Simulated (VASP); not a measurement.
## Os4Ru3: relaxation of the atoms with revPBE+D2

The system is Os4Ru3, a slab with vacuum.

```xyz
7
Lattice="2.7270 0.0000 0.0000 -1.3635 2.3617 0.0000 0.0000 0.0000 27.9010" Properties=species:S:1:pos:R:3 pbc="T T T"
Os    1.3635    0.7872    7.5000
Os    1.3635    0.7872   11.8003
Os    1.3635    0.7872   16.1006
Os    1.3635    0.7872   20.4010
Ru    0.0000    1.5744    9.6502
Ru    0.0000    1.5744   13.9505
Ru    0.0000    1.5744   18.2508
```

```
Program                   : VASP 6.6.1
Task                      : relaxation of the atoms
Functional                : revPBE
Dispersion                : D2
Potentials or basis       : VASP PAW PBE potentials, release 64 (Os, Ru_pv)
Cutoff                    : 520 eV
k mesh                    : 8 × 8 × 1
Occupations               : fermi-dirac, width 0.05 eV
Spin                      : no spin polarisation
Dipole correction         : yes
Atoms held fixed (from 0) : [0, 4, 1]
Further INCAR settings    : ALGO = Normal; EDIFF = 1e-07; IBRION = 2; EDIFFG = -0.01; NSW = 60
```

```yaml
Energy_gained_by_relaxing: 34.9 meV/atom
Ionic_steps: 21
Band_gap_on_the_k_mesh: none (metal or under the smearing width)
Dispersion_energy_per_atom: -1.850 eV
```

The path:
```
step  energy change (eV)  largest force (eV/Å)  pressure (GPa)
   1              0.0000                1.6482          -16.47
   2             -0.0895                1.6347          -15.35
   3             -0.0914                1.6329          -15.13
   4             -0.1289                1.6289          -14.64
   5             -0.1458                1.6260          -13.94
   6             -0.1762                1.6393          -13.52
   7             -0.2055                1.6682          -12.42
   8             -0.2284                1.6520          -12.07
   9             -0.2433                1.6250          -11.46
  10             -0.2433                1.6239          -11.44
  11             -0.2441                1.6201          -11.34
  12             -0.2443                1.6214          -11.37
  13             -0.2443                1.6201          -11.39
  14             -0.2443                1.6193          -11.40
  15             -0.2443                1.6196          -11.40
  16             -0.2444                1.6199          -11.42
  17             -0.2444                1.6201          -11.43
  18             -0.2444                1.6202          -11.44
  19             -0.2444                1.6206          -11.49
  20             -0.2444                1.6205          -11.49
  21             -0.2444                1.6204          -11.49
```

Final structure:
```cif
data_structure
_symmetry_space_group_name_H-M 'P 1'
_symmetry_Int_Tables_number 1
_cell_length_a 2.7270
_cell_length_b 2.7270
_cell_length_c 27.9010
_cell_angle_alpha 90.000
_cell_angle_beta 90.000
_cell_angle_gamma 120.000
_cell_volume 179.69
loop_
_atom_site_label
_atom_site_type_symbol
_atom_site_fract_x
_atom_site_fract_y
_atom_site_fract_z
_atom_site_occupancy
Os1 Os 0.66667 0.33333 0.26881 1
Os2 Os 0.66667 0.33333 0.42294 1
Os3 Os 0.66667 0.33333 0.57160 1
Os4 Os 0.66667 0.33333 0.71839 1
Ru1 Ru 0.33333 0.66667 0.34587 1
Ru2 Ru 0.33333 0.66667 0.49692 1
Ru3 Ru 0.33333 0.66667 0.64609 1
```

Levels at points of the mesh, in eV from the Fermi level:
```tsv
k point	band 33	band 34	band 35	band 36	band 37	band 38	band 39	band 40
(0.00, 0.00, 0.00)	-2.09	-2.04	-2.04	-1.36	-1.36	-0.80	-0.65	-0.65
(0.50, 0.00, 0.00)	0.30	0.76	1.11	1.28	1.41	1.50	1.54	1.82
```

It took 35 min on 1 thread of Intel(R) Xeon(R) Platinum 8488C (Sapphire Rapids), on a shared host, peak memory 0.31 GiB.

Caveat: atom-pairwise D2, TS and ULG terms overbind metals; the PAW data sets were made with another functional, which shifts forces and pressure a little. Spin-orbit coupling is left out, which matters for the levels of Os.
